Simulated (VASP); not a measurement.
## TiNb under changes of volume

One of the cells (18.026 Å³/atom); the others are scaled copies at fixed shape and fractional positions:

```xyz
2
Lattice="1.6519 -2.3334 0.0000 1.6519 2.3334 0.0000 0.0000 0.0000 4.6767" Properties=species:S:1:pos:R:3 pbc="T T T"
Nb    0.0000    0.0000    0.0000
Ti    1.6519    0.0000    2.3384
```

The cell comes from a database or a generator and needn't be the stable form of this composition.

- Program: VASP 6.6.1
- Functional: PBE
- Potentials or basis: VASP PAW PBE potentials, release 64 (Nb_sv, Ti_sv)
- Cutoff: 520 eV
- k mesh: 10 × 10 × 6
- Occupations: fermi-dirac, width 0.05 eV
- Spin: no spin polarisation

```csv
volume (Å³/atom),energy over the lowest point (meV/atom),pressure (GPa)
16.612,22.09,8.3
16.966,7.55,5.0
17.319,0.00,1.9
18.026,?,?
18.380,13.78,-5.7
18.733,28.83,-7.9
```

Question: What does the run at 18.026 Å³/atom give?

Answer: Energy over the lowest point 3.64 meV/atom; pressure -3.4 GPa.

Worked out: A Birch-Murnaghan fit of order 3 (a polynomial in V^(-2/3)) to the other rows has its minimum at 17.56 Å³/atom with B0 = V·E''(V) = 136 GPa and B' = 3.3 at fixed shape and positions, which overstates the stiffness. It gives 3.62 meV/atom at 18.026 Å³/atom, against the run's 3.64, and -dE/dV = -3.4 GPa, against -3.4.

Energies are extrapolated to zero smearing.

Timing: 6 timed runs behind this (PBE equation of state; inputs of 2 atoms) took 52 to 54 s of wall time each (median 53 s), on one MPI rank of AMD EPYC 9R45 (Zen 5). Launch command: `mpirun -np 1 vasp_std > vasp.out`. The hosts were shared, so the times are rough.
